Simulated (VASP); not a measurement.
# ZnCu2SnS4: formation energy of Sn on the Cu site, part 3 of 5

Wanted: what Sn on the Cu site costs in ZnCu2SnS4 and how the lattice relaxes round it. The start is a cell from a database of measured crystal structures.

VASP 6.6.1, plane waves and PAW; the level of theory is named at each step.

So far. Step 2 (Relaxing the host crystal): The run ended after 9 ionic steps, 0.083 eV below its first step, once forces and stress met EDIFFG = -0.02. Step 3 (The perfect supercell): The host is treated as a metal, as its relaxation found a gap under 0.3 eV or none, and only the neutral defect is run.

## 4. Reference Sn

This step: PBE; plane waves and PAW (Sn) (VASP 6.6.1).

System of this step: Sn. It takes space group I4_1/amd (No. 141, tetragonal). The conventional cell has a = 5.820 Å, b = 5.820 Å, c = 3.178 Å, α = 90.00°, β = 90.00°, γ = 90.00°. Nearest to Sn lie 6 Sn at 3.02 to 3.18 Å.

The reference for Sn is its crystal, relaxed at the cutoff of the large cell.

File INCAR:

```
SYSTEM = Sn
PREC = Normal
ENCUT = 300
EDIFF = 1E-05
NELM = 120
ISMEAR = 1
SIGMA = 0.1
LREAL = Auto
ALGO = Fast
GGA = PE
NBANDS = 10
LORBIT = 11
LWAVE = .FALSE.
LCHARG = .FALSE.
KPAR = 4
LASPH = .TRUE.
IBRION = 2
NSW = 25
ISIF = 3
EDIFFG = -0.02
POTIM = 0.4
```

File POSCAR:

```
Sn
1.0
   -2.9100000000      2.9100000000      1.5888600000
    2.9100000000     -2.9100000000      1.5888600000
    2.9100000000      2.9100000000     -1.5888600000
Sn
2
Direct
    0.0000000000      0.0000000000      0.0000000000
    0.2500000000      0.7500000000      0.5000000000
```

File KPOINTS:

```
Automatic mesh
0
Gamma
10 10 10
0 0 0
```

Potentials, in the order of the species: Sn (PBE family, release 64).

Launch:

```console
$ mpirun -np 4 vasp_std
```

What it wrote:

```text
[banner, memory and clock lines left out]
running    4 mpi-ranks, on    1 nodes
 distrk:  each k-point on    1 cores,    4 groups
 distr:  one band on    1 cores,    1 groups

 POSCAR found type information on POSCAR Sn
 POSCAR found :  1 types and       2 ions
|                                                                             |
|               ----> ADVICE to this user running VASP <----                  |
|                                                                             |
|     You have a (more or less) 'small supercell' and for smaller cells       |
|     it is recommended to use the reciprocal-space projection scheme!        |
|     The real-space optimization is not efficient for small cells and it     |
|     is also less accurate ...                                               |
|     Therefore, set LREAL=.FALSE. in the INCAR file.                         |
|                                                                             |

 LDA part: xc-table for (Slater+PW92), standard interpolation
 POSCAR, INCAR and KPOINTS ok, starting setup
 FFT: planning ... GRIDC
 FFT: planning ... GRID_SOFT
 FFT: planning ... GRID
 WAVECAR not read
 entering main loop
       N       E                     dE             d eps       ncg     rms          rms(c)
DAV:   1     0.718766887043E+01    0.71877E+01   -0.21058E+03  2040   0.378E+02
DAV:   2    -0.725660895780E+01   -0.14444E+02   -0.13971E+02  2976   0.602E+01
DAV:   3    -0.760685145782E+01   -0.35024E+00   -0.34876E+00  2588   0.952E+00
DAV:   4    -0.760801791031E+01   -0.11665E-02   -0.11663E-02  2500   0.660E-01
DAV:   5    -0.760802173550E+01   -0.38252E-05   -0.38252E-05  2458   0.373E-02    0.258E+00
RMM:   6    -0.758197344846E+01    0.26048E-01   -0.37877E-03  2040   0.459E-01    0.155E+00
RMM:   7    -0.756453847627E+01    0.17435E-01   -0.12701E-02  2040   0.860E-01    0.871E-02
RMM:   8    -0.756485990854E+01   -0.32143E-03   -0.17192E-03  2040   0.325E-01    0.184E-02
RMM:   9    -0.756487327096E+01   -0.13362E-04   -0.86643E-05  2026   0.807E-02    0.758E-03
RMM:  10    -0.756487863987E+01   -0.53689E-05   -0.15368E-05  1599   0.325E-02
   1 F= -.75648786E+01 E0= -.75646954E+01  d E =-.756488E+01
 curvature:   0.00 expect dE= 0.000E+00 dE for cont linesearch  0.000E+00
 trial: gam= 0.00000 g(F)=  0.241E-49 g(S)=  0.569E-01 ort = 0.000E+00 (trialstep = 0.100E+01)
 search vector abs. value=  0.569E-01
 bond charge predicted
       N       E                     dE             d eps       ncg     rms          rms(c)
DAV:   1    -0.761381849906E+01   -0.48945E-01   -0.89963E-01  2244   0.470E+00    0.625E-01
RMM:   2    -0.759886517833E+01    0.14953E-01   -0.75498E-03  2040   0.572E-01    0.360E-01
RMM:   3    -0.759060965885E+01    0.82555E-02   -0.10940E-02  2040   0.603E-01    0.456E-02
RMM:   4    -0.759074458378E+01   -0.13492E-03   -0.58781E-04  2040   0.167E-01    0.338E-02
RMM:   5    -0.759075345496E+01   -0.88712E-05   -0.62892E-05  2033   0.593E-02
   2 F= -.75907535E+01 E0= -.75906850E+01  d E =-.258748E-01
[...]
3 F= -.75908037E+01 E0= -.75907262E+01  d E =-.259251E-01
[...]
4 F= -.75908080E+01 E0= -.75907251E+01  d E =-.259293E-01
[...]
5 F= -.75907230E+01 E0= -.75906277E+01  d E =-.258444E-01
[...]
6 F= -.75907925E+01 E0= -.75907055E+01  d E =-.259139E-01
[...]
7 F= -.75915257E+01 E0= -.75915574E+01  d E =-.733203E-03
[...]
8 F= -.75920050E+01 E0= -.75921352E+01  d E =-.121250E-02
 curvature:  -2.64 expect dE=-0.846E-03 dE for cont linesearch -0.767E-03
 ZBRENT: interpolating
 opt :   2.7310  next Energy=    -7.592292 (dE=-0.150E-02)
 bond charge predicted
       N       E                     dE             d eps       ncg     rms          rms(c)
DAV:   1    -0.759252274116E+01   -0.52319E-03   -0.21097E-02  2276   0.592E-01    0.744E-02
RMM:   2    -0.759236811155E+01    0.15463E-03   -0.39123E-04  2039   0.114E-01    0.417E-02
RMM:   3    -0.759227426977E+01    0.93842E-04   -0.12854E-04  2040   0.578E-02    0.284E-03
RMM:   4    -0.759227519621E+01   -0.92644E-06   -0.76823E-06  1359   0.194E-02
   9 F= -.75922752E+01 E0= -.75924833E+01  d E =-.148270E-02
 curvature:  -0.99 expect dE=-0.234E-04 dE for cont linesearch -0.164E-05
 trial: gam=-0.02800 g(F)=  0.165E-47 g(S)=  0.237E-04 ort = 0.359E-04 (trialstep = 0.133E+01)
 search vector abs. value=  0.223E-04
 reached required accuracy - stopping structural energy minimisation
```

Run time: 27 s. Hardware: 4 MPI ranks of AMD EPYC 7R43, shared host; peak memory 0.47 GiB; 1.7 min of CPU time.

From OUTCAR (step 4):

```text
  LATTYP: Found a body centered tetragonal cell.
 ALAT       =     5.8200000000
 C/A-ratio  =     0.5460000000

 Subroutine GETGRP returns: Found 16 space group operations
 (whereof  8 operations were pure point group operations)

The static configuration has the point symmetry D_2d.
 The point group associated with its full space group is D_4h.

 Found    102 irreducible k-points:

   k-points           NKPTS =    102   k-points in BZ     NKDIM =    102   number of bands    NBANDS=     10

   dimension x,y,z NGX =    20 NGY =   20 NGZ =   20
   dimension x,y,z NGXF=    40 NGYF=   40 NGZF=   40

   ENCUT  =  300.0 eV  22.05 Ry    4.70 a.u.   6.23  6.23  6.23*2*pi/ulx,y,z

   NELECT =       8.0000    total number of electrons

 E-fermi :   4.8943

 k-point     1 :       0.0000    0.0000    0.0000
  band No.  band energies     occupation
      1      -5.9575      2.00000
      2       0.9510      2.00000
      3       2.9411      2.00000
      4       2.9411      2.00000
      5       7.8406      0.00000
      6      10.7548      0.00000
      7      10.7548      0.00000
      8      11.6733      0.00000
      9      11.7851      0.00000
    ...

 k-point     2 :       0.1000    0.0000   -0.0000
  band No.  band energies     occupation
      1      -5.7628      2.00000
      2       0.7702      2.00000
      3       2.9660      2.00000
      4       3.4938      2.00000
      5       8.1630      0.00000
      6       9.8153      0.00000
      7      10.2469      0.00000
      8      10.5147      0.00000
      9      10.7682      0.00000
    ...

  Total        0.0236229      0.0236229      0.0106510      0.0000000      0.0000000      0.0000000
  in kB        0.6680294      0.6680294      0.3011975      0.0000000      0.0000000      0.0000000
  external PRESSURE =       0.5457521 kB  Pullay stress =       0.0000000 kB

  energy-cutoff  :      300.00
  volume of cell :       56.66
      direct lattice vectors                 reciprocal lattice vectors
    -2.978867581  2.978867581  1.596193246     0.000000000  0.167849019  0.313245280
     2.978867581 -2.978867581  1.596193246     0.167849019  0.000000000  0.313245280
     2.978867581  2.978867581 -1.596193246     0.167849019  0.167849019  0.000000000

 POSITION                                       TOTAL-FORCE (eV/Angst)
 -----------------------------------------------------------------------------------
     -0.00000      0.00000      0.00000        -0.000000      0.000000     -0.000000
      2.97887     -0.00000      0.79810         0.000000     -0.000000      0.000000
 -----------------------------------------------------------------------------------
    total drift:                                0.000000      0.000000     -0.000000

  FREE ENERGIE OF THE ION-ELECTRON SYSTEM (eV)
  ---------------------------------------------------
  free  energy   TOTEN  =        -7.5922751962 eV

  energy  without entropy=       -7.5928995999  energy(sigma->0) =       -7.59248333

 total charge
# of ion       s       p       d       tot
------------------------------------------
    1        1.474   1.415   0.097   2.986
    2        1.474   1.415   0.097   2.986
--------------------------------------------------
tot          2.948   2.830   0.194   5.972

[... 1 part as in an earlier step ...]

[... 7 further parts left out ...]
```

CONTCAR:

```
Sn
   1.00000000000000
    -2.9788675806488976    2.9788675806488976    1.5961932457331494
     2.9788675806488976   -2.9788675806488976    1.5961932457331494
     2.9788675806488976    2.9788675806488976   -1.5961932457331494
  Sn
     2
Direct
     0.0000000000000000    0.0000000000000000    0.0000000000000000
     0.2500000000000000    0.7500000000000000    0.5000000000000000
```

The run keeps the 16 symmetry operations of its start, so it cannot find a distortion of lower symmetry.

Step by step:

```tsv
step	energy less that of the first step (eV)	largest force (eV/Å)	pressure (GPa)	volume (Å³)
1	0.0000	0.0000	2.92	53.82
2	-0.0259	0.0000	-0.13	56.93
3	-0.0259	0.0000	-0.08	56.82
4	-0.0259	0.0000	-0.07	56.76
5	-0.0258	0.0000	0.09	56.59
6	-0.0259	0.0000	0.01	56.70
7	-0.0266	0.0000	0.02	56.68
8	-0.0271	0.0000	0.07	56.64
9	-0.0274	0.0000	0.05	56.66
```

```tsv
conventional cell, symmetrised	before	after	change
a (Å)	5.820	5.958	+2.4 %
b (Å)	5.820	5.958	+2.4 %
c (Å)	3.178	3.192	+0.5 %
volume (Å³/atom)	26.91	28.33	+5.3 %
```

The relaxed structure:

```cif
data_structure
_symmetry_space_group_name_H-M 'P 1'
_symmetry_Int_Tables_number 1
_cell_length_a 4.5050
_cell_length_b 4.5050
_cell_length_c 4.5050
_cell_angle_alpha 97.212
_cell_angle_beta 97.212
_cell_angle_gamma 138.497
_cell_volume 56.66
loop_
_atom_site_label
_atom_site_type_symbol
_atom_site_fract_x
_atom_site_fract_y
_atom_site_fract_z
_atom_site_occupancy
Sn1 Sn 0.00000 0.00000 0.00000 1
Sn2 Sn 0.25000 0.75000 0.50000 1
```

This step gave:

```
electronic cycles                               : 40
electrons                                       : 8
free energy (TOTEN)                             : -7.592 eV
energy at zero smearing                         : -7.592 eV
Fermi energy                                    : 4.894 eV
labelled metallic, from the levels on this mesh : yes
```

The run ended after 9 ionic steps, 0.027 eV below its first step, once forces and stress met EDIFFG = -0.02.

Energy at zero smearing: -7.59248 eV.

## 5. Reference Cu

This step: PBE; plane waves and PAW (Cu) (VASP 6.6.1).

System of this step: Cu. Symmetry: Fm-3m, No. 225, cubic system. The conventional cell has a = 3.610 Å, b = 3.610 Å, c = 3.610 Å, α = 90.00°, β = 90.00°, γ = 90.00°. Nearest to Cu lie 12 Cu at 2.55 Å.

The reference for Cu is its crystal, relaxed at the cutoff of the large cell.

Changes to INCAR since step 4:

```diff
@@ -1,2 +1,2 @@
-SYSTEM = Sn
+SYSTEM = Cu
 PREC = Normal
@@ -10,3 +10,4 @@
 GGA = PE
-NBANDS = 10
+NBANDS = 11
+LASPH = .TRUE.
 LORBIT = 11
@@ -15,3 +16,2 @@
 KPAR = 4
-LASPH = .TRUE.
 IBRION = 2
```

File POSCAR:

```
Cu
1.0
    0.0000000000      1.8050000000      1.8050000000
    1.8050000000      0.0000000000      1.8050000000
    1.8050000000      1.8050000000      0.0000000000
Cu
1
Direct
    0.0000000000      0.0000000000      0.0000000000
```

File KPOINTS:

```
Automatic mesh
0
Gamma
13 13 13
0 0 0
```

The projector-augmented-wave data sets are Cu (PBE family, release 64).

Launch:

```console
$ mpirun -np 4 vasp_std
```

What it wrote:

```text
[banner, memory and clock lines left out]
running    4 mpi-ranks, on    1 nodes
 distrk:  each k-point on    1 cores,    4 groups
 distr:  one band on    1 cores,    1 groups

 POSCAR found type information on POSCAR Cu
 POSCAR found :  1 types and       1 ions
 [... a notice as in an earlier step ...]

 LDA part: xc-table for (Slater+PW92), standard interpolation
 POSCAR, INCAR and KPOINTS ok, starting setup
 FFT: planning ... GRIDC
 FFT: planning ... GRID_SOFT
 FFT: planning ... GRID
 WAVECAR not read
 entering main loop
       N       E                     dE             d eps       ncg     rms          rms(c)
DAV:   1     0.318203410820E+02    0.31820E+02   -0.39713E+03  1965   0.108E+03
DAV:   2    -0.403800293069E+01   -0.35858E+02   -0.33480E+02  1878   0.164E+02
DAV:   3    -0.463267026991E+01   -0.59467E+00   -0.57584E+00  2173   0.261E+01
DAV:   4    -0.463584781606E+01   -0.31775E-02   -0.31772E-02  2020   0.166E+00
DAV:   5    -0.463587898318E+01   -0.31167E-04   -0.31167E-04  2156   0.166E-01    0.770E+00
RMM:   6    -0.407120433599E+01    0.56467E+00   -0.37663E+00  1855   0.365E+01    0.433E+00
RMM:   7    -0.373957224150E+01    0.33163E+00   -0.60975E-01  1852   0.145E+01    0.989E-01
RMM:   8    -0.372832855675E+01    0.11244E-01   -0.12994E-02  1862   0.120E+00    0.263E-01
RMM:   9    -0.372703234432E+01    0.12962E-02   -0.32972E-03  1878   0.107E+00    0.227E-02
RMM:  10    -0.372707636810E+01   -0.44024E-04   -0.42007E-04  1907   0.272E-01    0.114E-02
RMM:  11    -0.372708385479E+01   -0.74867E-05   -0.71252E-05  1735   0.931E-02
   1 F= -.37270839E+01 E0= -.37270717E+01  d E =-.372708E+01
 curvature:   0.00 expect dE= 0.000E+00 dE for cont linesearch  0.000E+00
 trial: gam= 0.00000 g(F)=  0.938E-64 g(S)=  0.144E-03 ort = 0.000E+00 (trialstep = 0.100E+01)
 search vector abs. value=  0.144E-03
 bond charge predicted
       N       E                     dE             d eps       ncg     rms          rms(c)
DAV:   1    -0.373087247653E+01   -0.37961E-02   -0.65499E-02  1854   0.537E+00    0.517E-01
RMM:   2    -0.372817474689E+01    0.26977E-02   -0.12346E-02  1859   0.203E+00    0.232E-01
RMM:   3    -0.372709985367E+01    0.10749E-02   -0.17268E-03  1854   0.776E-01    0.935E-02
RMM:   4    -0.372700031229E+01    0.99541E-04   -0.70358E-05  1801   0.911E-02    0.301E-02
RMM:   5    -0.372698569521E+01    0.14617E-04   -0.32895E-05  1666   0.113E-01    0.426E-03
RMM:   6    -0.372698582947E+01   -0.13426E-06   -0.48270E-06  1223   0.221E-02
   2 F= -.37269858E+01 E0= -.37269704E+01  d E =0.980253E-04
[...]
3 F= -.37270741E+01 E0= -.37270607E+01  d E =0.980207E-05
[...]
4 F= -.37270837E+01 E0= -.37270709E+01  d E =0.131416E-06
[...]
5 F= -.37270782E+01 E0= -.37270651E+01  d E =0.564027E-05
[...]
6 F= -.37270815E+01 E0= -.37270685E+01  d E =0.239795E-05
[...]
7 F= -.37270822E+01 E0= -.37270693E+01  d E =0.167161E-05
[...]
8 F= -.37270816E+01 E0= -.37270687E+01  d E =0.227609E-05
 curvature:  -0.00 expect dE=-0.550E-06 dE for cont linesearch -0.550E-06
 ZBRENT: interpolating
 opt :   0.2571  next Energy=    -3.727083 (dE= 0.116E-05)
 bond charge predicted
       N       E                     dE             d eps       ncg     rms          rms(c)
DAV:   1    -0.372708190414E+01   -0.24032E-06   -0.41161E-07   990   0.128E-02    0.247E-03
RMM:   2    -0.372708179623E+01    0.10791E-06   -0.28761E-07   731   0.100E-02
   9 F= -.37270818E+01 E0= -.37270689E+01  d E =0.205857E-05
 curvature:  -0.00 expect dE=-0.148E-07 dE for cont linesearch -0.148E-07
 trial: gam=-0.18006 g(F)=  0.143E-62 g(S)=  0.796E-05 ort = 0.338E-04 (trialstep = 0.851E+00)
 search vector abs. value=  0.442E-06
 reached required accuracy - stopping structural energy minimisation
```

It took 12 s on 4 MPI ranks; peak memory 0.27 GiB.

Parts of OUTCAR (step 5):

```text
   k-points           NKPTS =     84   k-points in BZ     NKDIM =     84   number of bands    NBANDS=     11

   ENCUT  =  300.0 eV  22.05 Ry    4.70 a.u.   3.61  3.61  3.61*2*pi/ulx,y,z

   NELECT =      11.0000    total number of electrons

 E-fermi :   7.8612

 k-point     1 :       0.0000    0.0000    0.0000
  band No.  band energies     occupation
    ...
      2       4.6033      2.00000
      3       4.6033      2.00000
      4       4.6033      2.00000
      5       5.4320      2.00000
      6       5.4320      2.00000
      7      30.2941      0.00000
      8      32.9715      0.00000
      9      32.9716      0.00000
     10      32.9716      0.00000
     11      35.4644      0.00000

  Total       -0.0082939     -0.0082939     -0.0082939     -0.0000000     -0.0000000     -0.0000000
  in kB       -1.1310064     -1.1310064     -1.1310064     -0.0000000     -0.0000000     -0.0000000
  external PRESSURE =      -1.1310064 kB  Pullay stress =       0.0000000 kB

 POSITION                                       TOTAL-FORCE (eV/Angst)
 -----------------------------------------------------------------------------------
      0.00000      0.00000      0.00000        -0.000000      0.000000     -0.000000
 -----------------------------------------------------------------------------------
    total drift:                               -0.000000     -0.000000      0.000000

  FREE ENERGIE OF THE ION-ELECTRON SYSTEM (eV)
  ---------------------------------------------------
  free  energy   TOTEN  =        -3.7270817962 eV

  energy  without entropy=       -3.7270430522  energy(sigma->0) =       -3.72706888

[... 1 part as in an earlier step ...]

[... 15 further parts left out ...]
```

This run has no spin polarisation. Its electron count is odd, so without a moment it is a metal by construction. The run keeps the 48 symmetry operations of its start, so it cannot find a distortion of lower symmetry.

Little changed from the start: no atom moved by 0.005 Å and no cell edge by 0.1 %.

This step gave:

- electronic cycles: 39
- electrons: 11
- free energy (TOTEN): -3.727 eV
- Fermi energy: 7.861 eV

The run ended after 9 ionic steps, 0.000 eV above its first step, once forces and stress met EDIFFG = -0.02.

Energy at zero smearing: -3.72707 eV.

(Part 3 of 5 ends here.)

[Lines on the potential files, build, host, timing and source positions are cut from VASP's logs without a mark.]

[Logs are printed without paths, hosts, clocks, repeated set-up lines and the standing remarks that a program may print on its own settings, such as how far it seeks lower states.]

[Hosts, paths, dates, database ids (printed as entryN), source tags and the programs' standing remarks are cut or masked in the printed files.]

[In band tables of VASP the shares of atoms and orbitals are scaled to a sum of 1 inside the atoms' spheres.]

[Runs that stopped without an error message from VASP are left out.]
